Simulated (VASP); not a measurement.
# GaNi (Pm-3m) in VASP: notebook

Runs on GaNi. Level: r2SCAN. Tasks: single point.

Everything below comes from runs of VASP 6.6.1. Logs are shortened: lines on timing, memory, paths and dates and some standing lists are left out, and cuts for length are marked.

**1. The cell of the first run**

It takes space group Pm-3m (No. 221, cubic). Conventional cell: a = 2.886 Å, b = 2.886 Å, c = 2.886 Å, α = 90.00°, β = 90.00°, γ = 90.00°. Within 3.3 Å of Ga (site symmetry m-3m) lie 8 Ni at 2.50 Å and 6 Ga at 2.89 Å. Ni (site symmetry m-3m) has 8 Ga at 2.50 Å and 6 Ni at 2.89 Å within 3.3 Å.

**2. Single point, r2SCAN**

Input file POSCAR:

```
GaNi
1.0
    2.8860000000      0.0000000000      0.0000000000
    0.0000000000      2.8860000000      0.0000000000
    0.0000000000      0.0000000000      2.8860000000
Ga Ni
1 1
Direct
    0.0000000000      0.0000000000      0.0000000000
    0.5000000000      0.5000000000      0.5000000000
```

Input file INCAR.step1:

```
PREC = Accurate
ENCUT = 520
ISMEAR = 0
SIGMA = 0.15
LREAL = False
LASPH = True
NELM = 100
NBANDS = 18
GGA = PE
ALGO = Normal
EDIFF = 1E-4
LWAVE = True
LCHARG = False
```

Input file INCAR.step2:

```
PREC = Accurate
ENCUT = 520
EDIFF = 1E-7
ISMEAR = 0
SIGMA = 0.15
LREAL = False
LASPH = True
NELM = 100
ALGO = Normal
ISIF = 2
LWAVE = False
LCHARG = False
METAGGA = R2SCAN
LMIXTAU = True
NBANDS = 18
ISTART = 1
```

Input file KPOINTS:

```
regular mesh
0
Gamma
  16 16 16
```

Potentials or basis: VASP PAW PBE potentials, release 64 (Ga_d, Ni).

Launch:

```bash
$ cat potpaw_PBE.64/Ga_d/POTCAR potpaw_PBE.64/Ni/POTCAR > POTCAR
$ cp INCAR.step1 INCAR
$ mpirun -np 1 vasp_std > vasp.out
$ cp INCAR.step2 INCAR
$ mpirun -np 1 vasp_std > vasp.out
```

OUTCAR:

```text
PREC = Accurate
   ENCUT = 520
   EDIFF = 1E-7
   ISMEAR = 0
   LREAL = False
   LASPH = True
   NELM = 100
   ISIF = 2
   METAGGA = R2SCAN
   ISTART = 1

 ion  position               nearest neighbor table
   1  0.000  0.000  0.000-   2 2.50   2 2.50   2 2.50   2 2.50   2 2.50   2 2.50   2 2.50   2 2.50

   2  0.500  0.500  0.500-   1 2.50   1 2.50   1 2.50   1 2.50   1 2.50   1 2.50   1 2.50   1 2.50

  LATTYP: Found a simple cubic cell.
 ALAT       =     2.8860000000

  Lattice vectors:

 A1 = (   2.8860000000,   0.0000000000,   0.0000000000)
 A2 = (   0.0000000000,   2.8860000000,   0.0000000000)
 A3 = (   0.0000000000,   0.0000000000,   2.8860000000)

Analysis of symmetry for initial positions (statically):
=====================================================================
 Subroutine PRICEL returns:
 Original cell was already a primitive cell.

 Routine SETGRP: Setting up the symmetry group for a
 simple cubic supercell.

 Subroutine GETGRP returns: Found 48 space group operations
 (whereof 48 operations were pure point group operations)
 out of a pool of 48 trial point group operations.

The static configuration has the point symmetry O_h .

Analysis of symmetry for dynamics (positions and initial velocities):
=====================================================================
 Subroutine PRICEL returns:
 Original cell was already a primitive cell.

 Routine SETGRP: Setting up the symmetry group for a
 simple cubic supercell.

 Subroutine GETGRP returns: Found 48 space group operations
 (whereof 48 operations were pure point group operations)
 out of a pool of 48 trial point group operations.

The dynamic configuration has the point symmetry O_h .

 Subroutine INISYM returns: Found 48 space group operations
 (whereof 48 operations are pure point group operations),
 and found     1 'primitive' translations

----------------------------------------------------------------------------------------

                                     Primitive cell

  volume of cell :      24.0375

  direct lattice vectors                    reciprocal lattice vectors
     2.886000000  0.000000000  0.000000000     0.346500347  0.000000000  0.000000000
     0.000000000  2.886000000  0.000000000     0.000000000  0.346500347  0.000000000
     0.000000000  0.000000000  2.886000000     0.000000000  0.000000000  0.346500347

  length of vectors
     2.886000000  2.886000000  2.886000000     0.346500347  0.346500347  0.346500347

  position of ions in fractional coordinates (direct lattice)
     0.000000000  0.000000000  0.000000000
     0.500000000  0.500000000  0.500000000

  ion indices of the primitive-cell ions
   primitive index   ion index
                 1           1
                 2           2

----------------------------------------------------------------------------------------

 KPOINTS: regular mesh

Automatic generation of k-mesh.
 Grid dimensions read from file:
 generate k-points for:   16   16   16

 Generating k-lattice:

  Cartesian coordinates                     Fractional coordinates (reciprocal lattice)
     0.021656272  0.000000000  0.000000000     0.062500000  0.000000000  0.000000000
     0.000000000  0.021656272  0.000000000     0.000000000  0.062500000  0.000000000
     0.000000000  0.000000000  0.021656272     0.000000000  0.000000000  0.062500000

  Length of vectors
     0.021656272  0.021656272  0.021656272

  Shift w.r.t. Gamma in fractional coordinates (k-lattice)
     0.000000000  0.000000000  0.000000000

 Subroutine IBZKPT returns following result:
 ===========================================

 Found    165 irreducible k-points:

 Following reciprocal coordinates:
            Coordinates               Weight
  0.000000  0.000000  0.000000      1.000000
  0.062500  0.000000  0.000000      6.000000
  0.125000  0.000000  0.000000      6.000000
  0.187500  0.000000  0.000000      6.000000
  0.250000  0.000000  0.000000      6.000000
  0.312500  0.000000  0.000000      6.000000
[... 16 lines left out ...]
  0.437500  0.125000  0.000000     24.000000
  0.500000  0.125000  0.000000     12.000000
 [... further k-points ...]
   k-points           NKPTS =    165   k-points in BZ     NKDIM =    165   number of bands    NBANDS=     18
   number of dos      NEDOS =    301   number of ions     NIONS =      2
   total plane-waves  NPLWV =  13824
   dimension x,y,z NGX =    24 NGY =   24 NGZ =   24
   dimension x,y,z NGXF=    48 NGYF=   48 NGZF=   48
   ions per type =               1   1
   NGX,Y,Z   is equivalent  to a cutoff of  13.83, 13.83, 13.83 a.u.
   NGXF,Y,Z  is equivalent  to a cutoff of  27.65, 27.65, 27.65 a.u.
 SYSTEM =  unknown system
   PREC   = accura    normal or accurate (medium, high low for compatibility)
   ISTART =      1    job   : 0-new  1-cont  2-samecut
   ICHARG =      0    charge: 1-file 2-atom 10-const
   ISPIN  =      1    spin polarized calculation?
   LNONCOLLINEAR =      F non collinear calculations
   LSORBIT =      F    spin-orbit coupling
   LASPH  =      T    aspherical Exc in radial PAW
   ENCUT  =  520.0 eV  38.22 Ry    6.18 a.u.   5.37  5.37  5.37*2*pi/ulx,y,z
   NELM   =    100;   NELMIN=  2; NELMDL=  0     # of ELM steps
   EDIFF  = 0.1E-06   stopping-criterion for ELM
   LREAL  =      F    real-space projection
   EDIFFG = 0.1E-05   stopping-criterion for IOM
   NSW    =      0    number of steps for IOM
   IBRION =     -1    ionic relax: 0-MD 1-quasi-New 2-CG
   NFREE  =      0    steps in history (QN), initial steepest desc. (CG)
   ISIF   =      2    stress and relaxation
   ISYM   =      2    0-nonsym 1-usesym 2-fastsym
   POTIM  = 0.5000    time-step for ionic-motion
   TEBEG  =    0.0;   TEEND  =   0.0 temperature during run
   PSTRESS=    0.0 pullay stress
   NELECT =      23.0000    total number of electrons
   NUPDOWN=      -1.0000    fix difference up-down
   EMIN   =  10.00;   EMAX   =-10.00  energy-range for DOS
   EFERMI =   0.00;   METHOD = LEGACY
   ISMEAR =     0;   SIGMA  =   0.15  broadening in eV -4-tet -1-fermi 0-gaus
   EFERMI_NEDOS =   21; number of points for ismear=-14 and -15
   IALGO  =     38    algorithm
   IMIX   =      4    mixing-type and parameters
     AMIX     =   0.40;   BMIX     =  1.00
     AMIX_MAG =   1.60;   BMIX_MAG =  1.00
  volume/ion in A,a.u.               =      12.02        81.11
  Fermi-wavevector in a.u.,A,eV,Ry     =   1.613198  3.048503 35.407925  2.602409
  Thomas-Fermi vector in A             =   2.708306
   LORBIT       =      0    0 simple, 1 ext, 2 COOP (PROOUT), +10 PAW based schemes
   METAGGA = R2SCAN    functional components
   LHFCALC =     F    Hartree Fock is set to
   AEXX    =    0.0000 exact exchange contribution
   IVDW    =     0    specifies the selected vdW correction
   LEPSILON=     F    determine dielectric tensor
   LRPA    =     F    only Hartree local field effects (RPA)
 non-spin polarized calculation
 Gauss-broadening in eV      SIGMA  =   0.15
  energy-cutoff  :      520.00
  volume of cell :       24.04
 maximum number of plane-waves:       672
 NGX is ok and might be reduce to    24
   NGX = 11   NGY = 11   NGZ = 11

 number of electron      23.0000032 magnetization

 Free energy of the ion-electron system (eV)
  ---------------------------------------------------
  ext. energy  EPLUGINS =         0.00000000
  ---------------------------------------------------
  free energy    TOTEN  =       -24.14509771 eV

  energy without entropy =      -24.13671663  energy(sigma->0) =      -24.14090717

 E-fermi :   9.3221     XC(G=0): -14.4303

 val. band max:        9.3078456222   @ k =   0.5000   0.3750   0.3125
 cond. band min:       9.3476110976   @ k =   0.4375   0.3125   0.2500
 fundamental gap:      0.0397654754
 Fermi energy:         9.3221019871

 k-point     1 :       0.0000    0.0000    0.0000
  band No.  band energies     occupation
      1      -6.5012      2.00000
      2      -6.5012      2.00000
      3      -6.1470      2.00000
      4      -6.1470      2.00000
      5      -6.1470      2.00000
      6      -3.4394      2.00000
[... 10 lines left out ...]
     17      21.9185      0.00000
     18      33.1782      0.00000

 k-point     2 :       0.0625    0.0000    0.0000
  band No.  band energies     occupation
      1      -6.4991      2.00000
      2      -6.4908      2.00000
      3      -6.1510      2.00000
      4      -6.1510      2.00000
      5      -6.1462      2.00000
      6      -3.3629      2.00000
[... 10 lines left out ...]
     17      22.3178      0.00000
     18      32.3771      0.00000

 k-point     3 :       0.1250    0.0000    0.0000
  band No.  band energies     occupation
      1      -6.4933      2.00000
      2      -6.4616      2.00000
      3      -6.1622      2.00000
      4      -6.1622      2.00000
      5      -6.1438      2.00000
      6      -3.1330      2.00000
[... 10 lines left out ...]
     17      23.8298      0.00000
     18      31.0626      0.00000

 k-point     4 :       0.1875    0.0000    0.0000
  band No.  band energies     occupation
      1      -6.4845      2.00000
      2      -6.4192      2.00000
      3      -6.1790      2.00000
      4      -6.1790      2.00000
      5      -6.1403      2.00000
      6      -2.7492      2.00000
[... 10 lines left out ...]
     17      26.0908      0.00000
     18      29.3126      0.00000

 k-point     5 :       0.2500    0.0000    0.0000
  band No.  band energies     occupation
      1      -6.4741      2.00000
      2      -6.3709      2.00000
      3      -6.1988      2.00000
      4      -6.1988      2.00000
      5      -6.1362      2.00000
      6      -2.2129      2.00000
[... 10 lines left out ...]
     17      27.5136      0.00000
     18      27.5136      0.00000

 k-point     6 :       0.3125    0.0000    0.0000
  band No.  band energies     occupation
      1      -6.4638      2.00000
      2      -6.3241      2.00000
      3      -6.2184      2.00000
      4      -6.2184      2.00000
      5      -6.1320      2.00000
      6      -1.5285      2.00000
[... 10 lines left out ...]
     17      25.8022      0.00000
     18      25.8022      0.00000

 k-point     7 :       0.3750    0.0000    0.0000
  band No.  band energies     occupation
      1      -6.4550      2.00000
      2      -6.2856      2.00000
      3      -6.2350      2.00000
      4      -6.2350      2.00000
      5      -6.1285      2.00000
      6      -0.7077      2.00000
[... 10 lines left out ...]
     17      24.2098      0.00000
     18      24.2098      0.00000

 k-point     8 :       0.4375    0.0000    0.0000
  band No.  band energies     occupation
      1      -6.4491      2.00000
      2      -6.2603      2.00000
      3      -6.2461      2.00000
      4      -6.2461      2.00000
      5      -6.1261      2.00000
      6       0.2144      2.00000
[... 10 lines left out ...]
     17      22.8063      0.00000
     18      23.1200      0.00000
[... 229 lines left out ...]
     17      25.6618      0.00000
     18      26.4180      0.00000

 k-point    20 :       0.2500    0.1250    0.0000
  band No.  band energies     occupation
      1      -6.4483      2.00000
      2      -6.3466      2.00000
      3      -6.2265      2.00000
      4      -6.1985      2.00000
      5      -6.1533      2.00000
      6      -1.9156      2.00000
[... 10 lines left out ...]
     17      24.2554      0.00000
     18      27.7363      0.00000

 k-point    21 :       0.3125    0.1250    0.0000
  band No.  band energies     occupation
      1      -6.4381      2.00000
      2      -6.2985      2.00000
      3      -6.2501      2.00000
      4      -6.2188      2.00000
      5      -6.1503      2.00000
      6      -1.2397      2.00000
[... 10 lines left out ...]
     17      24.6954      0.00000
     18      26.0448      0.00000

 k-point    22 :       0.3750    0.1250    0.0000
  band No.  band energies     occupation
      1      -6.4296      2.00000
      2      -6.2699      2.00000
      3      -6.2587      2.00000
      4      -6.2360      2.00000
      5      -6.1477      2.00000
      6      -0.4328      2.00000
[... 10 lines left out ...]
     17      24.4854      0.00000
     18      25.1927      0.00000

 k-point    23 :       0.4375    0.1250    0.0000
  band No.  band energies     occupation
      1      -6.4240      2.00000
      2      -6.2830      2.00000
      3      -6.2474      2.00000
      4      -6.2325      2.00000
      5      -6.1460      2.00000
      6       0.4626      2.00000
[... 10 lines left out ...]
     17      23.1376      0.00000
     18      25.2913      0.00000

 k-point    24 :       0.5000    0.1250    0.0000
  band No.  band energies     occupation
      1      -6.4220      2.00000
      2      -6.2875      2.00000
      3      -6.2514      2.00000
      4      -6.2234      2.00000
      5      -6.1454      2.00000
      6       1.0991      2.00000
[... 10 lines left out ...]
     17      22.4578      0.00000
     18      25.0521      0.00000

 [... further k-points ...]

------------------------ aborting loop because EDIFF is reached ----------------------------------------

  FORCE on cell =-STRESS in cart. coord.  units (eV):
  Direction    XX          YY          ZZ          XY          YZ          ZX
  --------------------------------------------------------------------------------------
  -------------------------------------------------------------------------------------
  Total       -0.1765153     -0.1765153     -0.1765153     -0.0000000      0.0000000     -0.0000000
  in kB      -11.7653231    -11.7653231    -11.7653231     -0.0000000      0.0000000     -0.0000000
  external PRESSURE =     -11.7653231 kB  Pullay stress =       0.0000000 kB

 VOLUME and BASIS-vectors are now :
 -----------------------------------------------------------------------------
  energy-cutoff  :      520.00
  volume of cell :       24.04
      direct lattice vectors                 reciprocal lattice vectors
     2.886000000  0.000000000  0.000000000     0.346500347  0.000000000  0.000000000
     0.000000000  2.886000000  0.000000000     0.000000000  0.346500347  0.000000000
     0.000000000  0.000000000  2.886000000     0.000000000  0.000000000  0.346500347

 POSITION                                       TOTAL-FORCE (eV/Angst)
 -----------------------------------------------------------------------------------
      0.00000      0.00000      0.00000         0.000000      0.000000      0.000000
      1.44300      1.44300      1.44300         0.000000      0.000000      0.000000
 -----------------------------------------------------------------------------------
    total drift:                                0.000000      0.000000     -0.000000

  FREE ENERGIE OF THE ION-ELECTRON SYSTEM (eV)
  ---------------------------------------------------
  free  energy   TOTEN  =       -24.1450977092 eV

  energy  without entropy=      -24.1367166340  energy(sigma->0) =      -24.14090717
```

It took 2.9 min on 1 thread of Intel Xeon Platinum 8259CL at 2.50GHz (Skylake/Cascade Lake), shared host; peak memory 0.2 GiB.

Results:

```yaml
Free_energy: -24.1451 eV
Pressure: -1.2 GPa
Band_gap_on_the_k_mesh: zero (an odd number of electrons rules out a gap without spin polarisation)
```

Levels at points of the mesh, in eV from the Fermi level:
```tsv
k point	band 10	band 11	band 12	band 13	band 14	band 15
(0.00, 0.00, 0.00)	-1.45	-1.45	5.26	5.26	5.26	10.83
(0.50, 0.00, 0.00)	-2.31	-1.45	-0.66	10.76	10.76	11.97
(0.50, 0.50, 0.00)	-1.88	-1.88	-1.00	1.60	2.49	12.18
(0.50, 0.50, 0.50)	-0.97	0.92	3.60	3.60	3.60	4.21
```

Caveat: the PAW data sets were made with another functional, which shifts forces and pressure a little.

**3. Single point, r2SCAN**

POSCAR is that of step 2.

Input file INCAR.step1:

```
ALGO     = Normal         # electronic algorithm
EDIFF    = 1E-4           # SCF threshold, eV
ENCUT    = 520            # plane-wave cutoff, eV
GGA      = PE             # functional
ISMEAR   = 0              # smearing method
LASPH    = True           # aspherical terms in the spheres
LCHARG   = False          # write CHGCAR
LREAL    = False          # projectors in reciprocal space
LWAVE    = True           # write WAVECAR
NBANDS   = 18             # bands
NELM     = 60             # most SCF steps
PREC     = Accurate       # precision mode
SIGMA    = 0.15           # smearing width, eV
```

Input file INCAR.step2:

```
ALGO     = Normal         # electronic algorithm
EDIFF    = 1E-7           # SCF threshold, eV
ENCUT    = 520            # plane-wave cutoff, eV
ISIF     = 2              # what is computed and relaxed
ISMEAR   = 0              # smearing method
ISTART   = 1            
LASPH    = True           # aspherical terms in the spheres
LCHARG   = False          # write CHGCAR
LMIXTAU  = True         
LREAL    = False          # projectors in reciprocal space
LWAVE    = False          # write WAVECAR
METAGGA  = R2SCAN         # meta-GGA
NBANDS   = 18             # bands
NELM     = 60             # most SCF steps
PREC     = Accurate       # precision mode
SIGMA    = 0.15           # smearing width, eV
```

Input file KPOINTS:

```
k-points
0
Gamma
  18 18 18
```

Potentials or basis: VASP PAW PBE potentials, release 64 (Ga_d, Ni).

Launch:

```bash
$ cat potpaw_PBE.64/Ga_d/POTCAR potpaw_PBE.64/Ni/POTCAR > POTCAR
$ cp INCAR.step1 INCAR
$ mpirun -np 1 vasp_std > vasp.out
$ cp INCAR.step2 INCAR
$ mpirun -np 1 vasp_std > vasp.out
```

Run time: 3.4 min. Hardware: 1 thread of Intel Xeon Platinum 8259CL at 2.50GHz (Skylake/Cascade Lake), shared host; peak memory 0.23 GiB.

It converged, with:

| Quantity | Value |
| --- | --- |
| Free energy | -24.1445 eV |
| Pressure | -1.2 GPa |
| Band gap on the k mesh | zero (an odd number of electrons rules out a gap without spin polarisation) |

Levels at points of the mesh, in eV from the Fermi level:
| k point | band 9 | band 10 | band 11 | band 12 | band 13 | band 14 | band 15 | band 16 |
| --- | --- | --- | --- | --- | --- | --- | --- | --- |
| (0.00, 0.00, 0.00) | -1.45 | -1.45 | -1.45 | 5.25 | 5.25 | 5.25 | 10.83 | 10.83 |
| (0.50, 0.00, 0.00) | -2.32 | -2.32 | -1.45 | -0.66 | 10.76 | 10.76 | 11.96 | 12.71 |
| (0.50, 0.50, 0.00) | -2.96 | -1.88 | -1.88 | -1.01 | 1.59 | 2.49 | 12.17 | 15.70 |
| (0.50, 0.50, 0.50) | -0.98 | -0.98 | 0.91 | 3.60 | 3.60 | 3.60 | 4.20 | 4.20 |

Caveat: the PAW data sets were made with another functional, which shifts forces and pressure a little. Spin polarisation is off, so any magnetic state and its effect on volume and gap are missing.

The gap in the log of VASP goes by the Fermi energy; the results here count the filled bands.